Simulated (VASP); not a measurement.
# LaZn5 (P6/mmm) in VASP: a series of runs

LaZn5 is run at these levels: PBEsol; tasks: single point.

Program: VASP 6.6.1. These are calculated values, not measurements. Logs are shortened: lines on timing, memory, paths and dates and some standing lists are left out, and cuts for length are marked.

### Step 1. The cell of the first run

Symmetry: P6/mmm, No. 191, hexagonal system. Conventional cell: a = 5.237 Å, b = 5.237 Å, c = 4.080 Å, α = 90.00°, β = 90.00°, γ = 120.00°. Within 4.1 Å of La (site symmetry 6/mmm) lie 18 Zn at 3.02 to 3.32 Å and 2 La at 4.08 Å. Zn (site symmetry -6m2) has 9 Zn at 2.54 to 3.02 Å and 3 La at 3.02 Å within 3.4 Å. Within 3.4 Å of Zn (site symmetry mmm) lie 8 Zn at 2.54 to 2.62 Å and 4 La at 3.32 Å.

### Step 2. Single point, PBEsol

INCAR reads:

```
SYSTEM = LaZn5
PREC     = Accurate       ! precision mode
ENCUT    = 520            ! plane-wave cutoff, eV
EDIFF    = 1E-6           ! SCF threshold, eV
ISMEAR   = 1              ! smearing method
SIGMA    = 0.1            ! smearing width, eV
LREAL    = .FALSE.        ! projectors in reciprocal space
LASPH    = .TRUE.         ! aspherical terms in the spheres
NELM     = 100            ! most SCF steps
ALGO     = Normal         ! electronic algorithm
ISIF     = 2              ! what is computed and relaxed
LWAVE    = .FALSE.        ! write WAVECAR
LCHARG   = .FALSE.        ! write CHGCAR
GGA      = PS             ! functional
NBANDS   = 44             ! bands
```

KPOINTS reads:

```
regular mesh
0
G
  5 5 6
  0 0 0
```

POSCAR reads:

```
LaZn5
1.0
    5.2374052174      0.0000000000      0.0000000000
   -2.6187026087      4.5357305278      0.0000000000
    0.0000000000      0.0000000000      4.0797981799
La Zn
1 5
Direct
    0.0000000000      0.0000000000      0.0000000000
    0.3333333333      0.6666666667      0.0000000000
    0.6666666667      0.3333333333      0.0000000000
    0.5000000000      0.0000000000      0.5000000000
    0.5000000000      0.5000000000      0.5000000000
    0.0000000000      0.5000000000      0.5000000000
```

Potentials or basis: VASP PAW PBE potentials, release 64 (La, Zn).

On the command line:

```bash
$ cat potpaw_PBE.64/La/POTCAR potpaw_PBE.64/Zn/POTCAR > POTCAR
$ mpirun -np 1 vasp_std > vasp.out
```

OUTCAR:

```text
SYSTEM = LaZn5
   PREC = Accurate
   ENCUT = 520
   EDIFF = 1E-6
   ISMEAR = 1
   LREAL = .FALSE.
   LASPH = .TRUE.
   NELM = 100
   ISIF = 2
   GGA = PS

 ion  position               nearest neighbor table
   1  0.000  0.000  0.000-   2 3.02   3 3.02   3 3.02   2 3.02   3 3.02   2 3.02   4 3.32   4 3.32
                             4 3.32   4 3.32   6 3.32   6 3.32   6 3.32   5 3.32   5 3.32   6 3.32
   2  0.333  0.667  0.000-   6 2.54   6 2.54   5 2.54   5 2.54   4 2.54   4 2.54   1 3.02   3 3.02
                             1 3.02   3 3.02   3 3.02   1 3.02
   3  0.667  0.333  0.000-   6 2.54   6 2.54   5 2.54   5 2.54   4 2.54   4 2.54   1 3.02   2 3.02
                             1 3.02   2 3.02   2 3.02   1 3.02
   4  0.500  0.000  0.500-   2 2.54   3 2.54   2 2.54   3 2.54   5 2.62   6 2.62   5 2.62   6 2.62
                             1 3.32   1 3.32   1 3.32   1 3.32
   5  0.500  0.500  0.500-   2 2.54   3 2.54   2 2.54   3 2.54   6 2.62   6 2.62   4 2.62   4 2.62
                             1 3.32   1 3.32   1 3.32   1 3.32
   6  0.000  0.500  0.500-   2 2.54   3 2.54   2 2.54   3 2.54   5 2.62   5 2.62   4 2.62   4 2.62
                             1 3.32   1 3.32   1 3.32   1 3.32

  LATTYP: Found a hexagonal cell.
 ALAT       =     5.2374052174
 C/A-ratio  =     0.7789731767

  Lattice vectors:

 A1 = (   5.2374052174,   0.0000000000,   0.0000000000)
 A2 = (  -2.6187026087,   4.5357305278,   0.0000000000)
 A3 = (   0.0000000000,   0.0000000000,   4.0797981799)

Analysis of symmetry for initial positions (statically):
=====================================================================
 Subroutine PRICEL returns:
 Original cell was already a primitive cell.

 Routine SETGRP: Setting up the symmetry group for a
 hexagonal supercell.

 Subroutine GETGRP returns: Found 24 space group operations
 (whereof 24 operations were pure point group operations)
 out of a pool of 24 trial point group operations.

The static configuration has the point symmetry D_6h.

Analysis of symmetry for dynamics (positions and initial velocities):
=====================================================================
 Subroutine PRICEL returns:
 Original cell was already a primitive cell.

 Routine SETGRP: Setting up the symmetry group for a
 hexagonal supercell.

 Subroutine GETGRP returns: Found 24 space group operations
 (whereof 24 operations were pure point group operations)
 out of a pool of 24 trial point group operations.

The dynamic configuration has the point symmetry D_6h.

 Subroutine INISYM returns: Found 24 space group operations
 (whereof 24 operations are pure point group operations),
 and found     1 'primitive' translations

----------------------------------------------------------------------------------------

                                     Primitive cell

  volume of cell :      96.9175

  direct lattice vectors                    reciprocal lattice vectors
     5.237405217  0.000000000  0.000000000     0.190934243  0.110235826  0.000000000
    -2.618702609  4.535730528  0.000000000     0.000000000  0.220471651  0.000000000
     0.000000000  0.000000000  4.079798180     0.000000000  0.000000000  0.245110164

  length of vectors
     5.237405217  5.237409166  4.079798180     0.220471818  0.220471651  0.245110164

  position of ions in fractional coordinates (direct lattice)
     0.000000000  0.000000000  0.000000000
     0.333333333  0.666666667  0.000000000
     0.666666667  0.333333333  0.000000000
     0.500000000  0.000000000  0.500000000
     0.500000000  0.500000000  0.500000000
     1.000000000  0.500000000  0.500000000

  ion indices of the primitive-cell ions
   primitive index   ion index
                 1           1
                 2           2
                 3           3
                 4           4
                 5           5
                 6           6

----------------------------------------------------------------------------------------

 KPOINTS: regular mesh

Automatic generation of k-mesh.
 Grid dimensions read from file:
 generate k-points for:    5    5    6

 Generating k-lattice:

  Cartesian coordinates                     Fractional coordinates (reciprocal lattice)
     0.038186849  0.022047165  0.000000000     0.200000000 -0.000000000  0.000000000
     0.000000000  0.044094330  0.000000000     0.000000000  0.200000000  0.000000000
     0.000000000  0.000000000  0.040851694     0.000000000  0.000000000  0.166666667

  Length of vectors
     0.044094364  0.044094330  0.040851694

  Shift w.r.t. Gamma in fractional coordinates (k-lattice)
     0.000000000  0.000000000  0.000000000

 Subroutine IBZKPT returns following result:
 ===========================================

 Found     20 irreducible k-points:

 Following reciprocal coordinates:
            Coordinates               Weight
  0.000000  0.000000  0.000000      1.000000
  0.200000  0.000000  0.000000      6.000000
  0.400000  0.000000  0.000000      6.000000
  0.200000  0.200000  0.000000      6.000000
  0.400000  0.200000  0.000000      6.000000
  0.000000  0.000000  0.166667      2.000000
[... 12 lines left out ...]
  0.200000  0.200000  0.500000      6.000000
  0.400000  0.200000  0.500000      6.000000
   k-points           NKPTS =     20   k-points in BZ     NKDIM =     20   number of bands    NBANDS=     44
   number of dos      NEDOS =    301   number of ions     NIONS =      6
   total plane-waves  NPLWV =  48000
   dimension x,y,z NGX =    40 NGY =   40 NGZ =   30
   dimension x,y,z NGXF=    80 NGYF=   80 NGZF=   60
   ions per type =               1   5
   NGX,Y,Z   is equivalent  to a cutoff of  12.70, 12.70, 12.22 a.u.
   NGXF,Y,Z  is equivalent  to a cutoff of  25.39, 25.39, 24.45 a.u.
 SYSTEM =  LaZn5
   PREC   = accura    normal or accurate (medium, high low for compatibility)
   ISTART =      0    job   : 0-new  1-cont  2-samecut
   ICHARG =      2    charge: 1-file 2-atom 10-const
   ISPIN  =      1    spin polarized calculation?
   LNONCOLLINEAR =      F non collinear calculations
   LSORBIT =      F    spin-orbit coupling
   LASPH  =      T    aspherical Exc in radial PAW
   ENCUT  =  520.0 eV  38.22 Ry    6.18 a.u.   9.74  9.74  7.59*2*pi/ulx,y,z
   NELM   =    100;   NELMIN=  2; NELMDL= -5     # of ELM steps
   EDIFF  = 0.1E-05   stopping-criterion for ELM
   LREAL  =      F    real-space projection
   EDIFFG = 0.1E-04   stopping-criterion for IOM
   NSW    =      0    number of steps for IOM
   IBRION =     -1    ionic relax: 0-MD 1-quasi-New 2-CG
   NFREE  =      0    steps in history (QN), initial steepest desc. (CG)
   ISIF   =      2    stress and relaxation
   ISYM   =      2    0-nonsym 1-usesym 2-fastsym
   POTIM  = 0.5000    time-step for ionic-motion
   TEBEG  =    0.0;   TEEND  =   0.0 temperature during run
   PSTRESS=    0.0 pullay stress
   NELECT =      71.0000    total number of electrons
   NUPDOWN=      -1.0000    fix difference up-down
   EMIN   =  10.00;   EMAX   =-10.00  energy-range for DOS
   EFERMI =   0.00;   METHOD = LEGACY
   ISMEAR =     1;   SIGMA  =   0.10  broadening in eV -4-tet -1-fermi 0-gaus
   EFERMI_NEDOS =   21; number of points for ismear=-14 and -15
   IALGO  =     38    algorithm
   IMIX   =      4    mixing-type and parameters
     AMIX     =   0.40;   BMIX     =  1.00
     AMIX_MAG =   1.60;   BMIX_MAG =  1.00
  volume/ion in A,a.u.               =      16.15       109.01
  Fermi-wavevector in a.u.,A,eV,Ry     =   1.475798  2.788854 29.633213  2.177980
  Thomas-Fermi vector in A             =   2.590403
   LORBIT       =      0    0 simple, 1 ext, 2 COOP (PROOUT), +10 PAW based schemes
   GGA     = PS    functional components
   LHFCALC =     F    Hartree Fock is set to
   AEXX    =    0.0000 exact exchange contribution
   IVDW    =     0    specifies the selected vdW correction
   LEPSILON=     F    determine dielectric tensor
   LRPA    =     F    only Hartree local field effects (RPA)
 non-spin polarized calculation
 Methfessel and Paxton  Order N= 1 SIGMA  =   0.10
  energy-cutoff  :      520.00
  volume of cell :       96.92
 maximum number of plane-waves:      2631
 NGX is ok and might be reduce to    40
   NGX = 19   NGY = 19   NGZ = 15

 number of electron      70.9999970 magnetization

 Free energy of the ion-electron system (eV)
  ---------------------------------------------------
  ext. energy  EPLUGINS =         0.00000000
  ---------------------------------------------------
  free energy    TOTEN  =       -14.97318653 eV

  energy without entropy =      -14.97069320  energy(sigma->0) =      -14.97235542

 E-fermi :   5.4756     XC(G=0): -11.8237

 val. band max:        5.4746866169   @ k =   0.4000   0.2000   0.3333
 cond. band min:       5.5548460650   @ k =   0.4000   0.0000   0.0000
 fundamental gap:      0.0801594481
 Fermi energy:         5.4756342895

 k-point     1 :       0.0000    0.0000    0.0000
  band No.  band energies     occupation
      1     -26.8410      2.00000
      2     -10.8255      2.00000
      3     -10.8255      2.00000
      4     -10.3795      2.00000
      5      -4.6528      2.00000
      6      -3.0057      2.00000
[... 36 lines left out ...]
     43       8.0626      0.00000
     44       8.3749      0.00000

 k-point     2 :       0.2000    0.0000    0.0000
  band No.  band energies     occupation
      1     -26.8396      2.00000
      2     -10.8833      2.00000
      3     -10.8335      2.00000
      4     -10.3800      2.00000
      5      -4.3462      2.00000
      6      -2.8705      2.00000
[... 36 lines left out ...]
     43       8.0879      0.00000
     44       8.1480      0.00000

 k-point     3 :       0.4000    0.0000    0.0000
  band No.  band energies     occupation
      1     -26.8374      2.00000
      2     -10.9710      2.00000
      3     -10.8464      2.00000
      4     -10.3808      2.00000
      5      -3.7232      2.00000
      6      -2.9434      2.00000
[... 36 lines left out ...]
     43       8.0620      0.00000
     44       8.0838      0.00000

 k-point     4 :       0.2000    0.2000    0.0000
  band No.  band energies     occupation
      1     -26.8378      2.00000
      2     -10.9389      2.00000
      3     -10.8603      2.00000
      4     -10.3807      2.00000
      5      -3.8816      2.00000
      6      -2.8261      2.00000
[... 694 lines left out ...]
     43       8.0806      0.00000
     44       8.1369      0.00000

 k-point    19 :       0.2000    0.2000    0.5000
  band No.  band energies     occupation
      1     -26.8123      2.00000
      2     -10.8530      2.00000
      3     -10.8018      2.00000
      4     -10.7998      2.00000
      5      -3.0608      2.00000
      6      -2.9738      2.00000
[... 36 lines left out ...]
     43       8.0136      0.00000
     44       8.1735      0.00000

 k-point    20 :       0.4000    0.2000    0.5000
  band No.  band energies     occupation
      1     -26.8114      2.00000
      2     -10.8673      2.00000
      3     -10.8150      2.00000
      4     -10.7907      2.00000
      5      -2.9290      2.00000
      6      -2.8394      2.00000
[... 36 lines left out ...]
     43       8.1457      0.00000
     44       8.1865      0.00000

------------------------ aborting loop because EDIFF is reached ----------------------------------------

  FORCE on cell =-STRESS in cart. coord.  units (eV):
  Direction    XX          YY          ZZ          XY          YZ          ZX
  --------------------------------------------------------------------------------------
  -------------------------------------------------------------------------------------
  Total        4.4984124      4.4984215      5.1059746      0.0000000      0.0000000     -0.0000000
  in kB       74.3648576     74.3650071     84.4086847      0.0000000      0.0000000     -0.0000000
  external PRESSURE =      77.7128498 kB  Pullay stress =       0.0000000 kB

 VOLUME and BASIS-vectors are now :
 -----------------------------------------------------------------------------
  energy-cutoff  :      520.00
  volume of cell :       96.92
      direct lattice vectors                 reciprocal lattice vectors
     5.237405217  0.000000000  0.000000000     0.190934243  0.110235826  0.000000000
    -2.618702609  4.535730528  0.000000000     0.000000000  0.220471651  0.000000000
     0.000000000  0.000000000  4.079798180     0.000000000  0.000000000  0.245110164

 POSITION                                       TOTAL-FORCE (eV/Angst)
 -----------------------------------------------------------------------------------
      0.00000      0.00000      0.00000         0.000000      0.000000      0.000000
     -0.00000      3.02382      0.00000        -0.000000     -0.000000      0.000000
      2.61870      1.51191      0.00000         0.000000      0.000000     -0.000000
      2.61870      0.00000      2.03990         0.000000      0.000000      0.000000
      1.30935      2.26787      2.03990         0.000000      0.000000      0.000000
     -1.30935      2.26787      2.03990         0.000000      0.000000      0.000000
 -----------------------------------------------------------------------------------
    total drift:                               -0.000000     -0.000000     -0.000000

  FREE ENERGIE OF THE ION-ELECTRON SYSTEM (eV)
  ---------------------------------------------------
  free  energy   TOTEN  =       -14.9731865271 eV

  energy  without entropy=      -14.9706931950  energy(sigma->0) =      -14.97235542
```

It took 2.7 min on 1 thread of Intel Xeon 6975P-C (Granite Rapids), shared host; peak memory 0.25 GiB.

Results:

| Quantity | Value |
| --- | --- |
| Free energy | -14.9732 eV |
| Pressure | 7.8 GPa |
| Band gap on the k mesh | zero (an odd number of electrons rules out a gap without spin polarisation) |

Caveat: the cell stands under pressure; the PAW data sets were made with another functional, which shifts forces and pressure a little; spin-orbit coupling is left out, which moves the levels of the heavy elements.

### Step 3. Single point, PBEsol

This run uses another cell than the first one, of 16.89 Å³/atom.

INCAR reads:

```
PREC = Accurate
ENCUT = 520
EDIFF = 1E-6
ISMEAR = 1
SIGMA = 0.1
LREAL = False
LASPH = True
NELM = 60
ALGO = Normal
ISIF = 2
LWAVE = False
LCHARG = False
GGA = PS
NBANDS = 44
```

KPOINTS reads:

```
regular mesh
0
Gamma
  5 5 6
```

Changes to POSCAR since step 2:

```diff
@@ -2,5 +2,5 @@
 1.0
-    5.2374052174      0.0000000000      0.0000000000
-   -2.6187026087      4.5357305278      0.0000000000
-    0.0000000000      0.0000000000      4.0797981799
+    5.3155869708      0.0000000000      0.0000000000
+   -2.6577934854      4.6034379805      0.0000000000
+    0.0000000000      0.0000000000      4.1406996687
 La Zn
```

Potentials or basis: VASP PAW PBE potentials, release 64 (La, Zn).

On the command line:

```bash
$ cat potpaw_PBE.64/La/POTCAR potpaw_PBE.64/Zn/POTCAR > POTCAR
$ mpirun -np 1 vasp_std > vasp.out
```

It took 2.2 min on 1 thread of Intel Xeon 6975P-C (Granite Rapids), shared host; peak memory 0.27 GiB.

Results (log left out):

```yaml
Free_energy: -15.1184 eV
Pressure: 2.9 GPa
Band_gap_on_the_k_mesh: zero (an odd number of electrons rules out a gap without spin polarisation)
```

Stress tensor (GPa, compression positive):
```
2.78 0.00 0.00
0.00 2.78 0.00
0.00 0.00 3.25
```

Levels at points of the mesh, in eV from the Fermi level:
```tsv
k point	band 32	band 33	band 34	band 35	band 36	band 37	band 38	band 39	band 40	band 41
(0.00, 0.00, 0.00)	-2.97	-2.97	-1.13	-0.88	0.15	0.15	2.25	2.25	2.32	2.40
(0.00, 0.00, 0.50)	-2.45	-2.20	-2.20	-1.22	-1.22	-0.29	0.37	0.37	2.22	2.36
```

Caveat: the PAW data sets were made with another functional, which shifts forces and pressure a little; spin-orbit coupling is left out, which moves the levels of the heavy elements.

### Step 4. Single point, PBEsol

This run uses another cell than the first one, of 17.62 Å³/atom.

INCAR reads:

```
ALGO = Normal
EDIFF = 1E-6
ENCUT = 520
GGA = PS
ISIF = 2
ISMEAR = 1
LASPH = True
LCHARG = False
LREAL = False
LWAVE = False
NBANDS = 44
NELM = 60
PREC = Accurate
SIGMA = 0.1
```

KPOINTS reads:

```
k-points
0
Gamma
  5 5 6
```

Changes to POSCAR since step 3:

```diff
@@ -2,5 +2,5 @@
 1.0
-    5.3155869708      0.0000000000      0.0000000000
-   -2.6577934854      4.6034379805      0.0000000000
-    0.0000000000      0.0000000000      4.1406996687
+    5.3915341884      0.0000000000      0.0000000000
+   -2.6957670942      4.6692102664      0.0000000000
+    0.0000000000      0.0000000000      4.1998605141
 La Zn
```

On the command line:

```bash
$ cat potpaw_PBE.64/La/POTCAR potpaw_PBE.64/Zn/POTCAR > POTCAR
$ mpirun -np 1 vasp_std > vasp.out
```

Wall time 3 min (1 thread of Intel Xeon 6975P-C (Granite Rapids), shared host); peak memory 0.26 GiB.

It converged, with:

- Free energy: -15.1453 eV
- Pressure: -0.9 GPa
- Band gap on the k mesh: zero (an odd number of electrons rules out a gap without spin polarisation)

Stress tensor (GPa, compression positive):
```
-0.90  0.00  0.00
 0.00 -0.90  0.00
 0.00  0.00 -0.81
```

Levels at points of the mesh, in eV from the Fermi level:
```tsv
k point	band 34	band 35	band 36	band 37	band 38	band 39
(0.00, 0.00, 0.00)	-1.07	-0.88	0.13	0.13	2.12	2.12
(0.00, 0.00, 0.50)	-2.07	-1.13	-1.13	-0.39	0.26	0.26
```

Caveat: the PAW data sets were made with another functional, which shifts forces and pressure a little; spin-orbit coupling is left out, which moves the levels of the heavy elements.

### Step 5. The runs side by side

| cell | gap on the mesh (eV) | pressure (GPa) |
| --- | --- | --- |
| a = 5.237, b = 5.237, c = 4.080 Å, angles 90.0, 90.0, 120.0°, 6 atoms | none | 7.8 |
| a = 5.316, b = 5.316, c = 4.141 Å, angles 90.0, 90.0, 120.0°, 6 atoms | none | 2.9 |
| a = 5.392, b = 5.392, c = 4.200 Å, angles 90.0, 90.0, 120.0°, 6 atoms | none | -0.9 |

Alike in all rows: task single point; level PBEsol; potentials or basis VASP PAW PBE potentials, release 64 (La, Zn); no spin polarisation; k mesh 5 × 5 × 6; cutoff (eV) 520; smearing methfessel-paxton 0.1 eV.

Caveats: the PAW data sets were made with another functional, which shifts forces and pressure a little; spin-orbit coupling is left out, which moves the levels of the heavy elements; the cell stands under pressure (at least some runs).

Total energies depend on the potentials used, so only differences within one code and one set of settings carry meaning.

The gap in the log of VASP goes by the Fermi energy; the results here count the filled bands.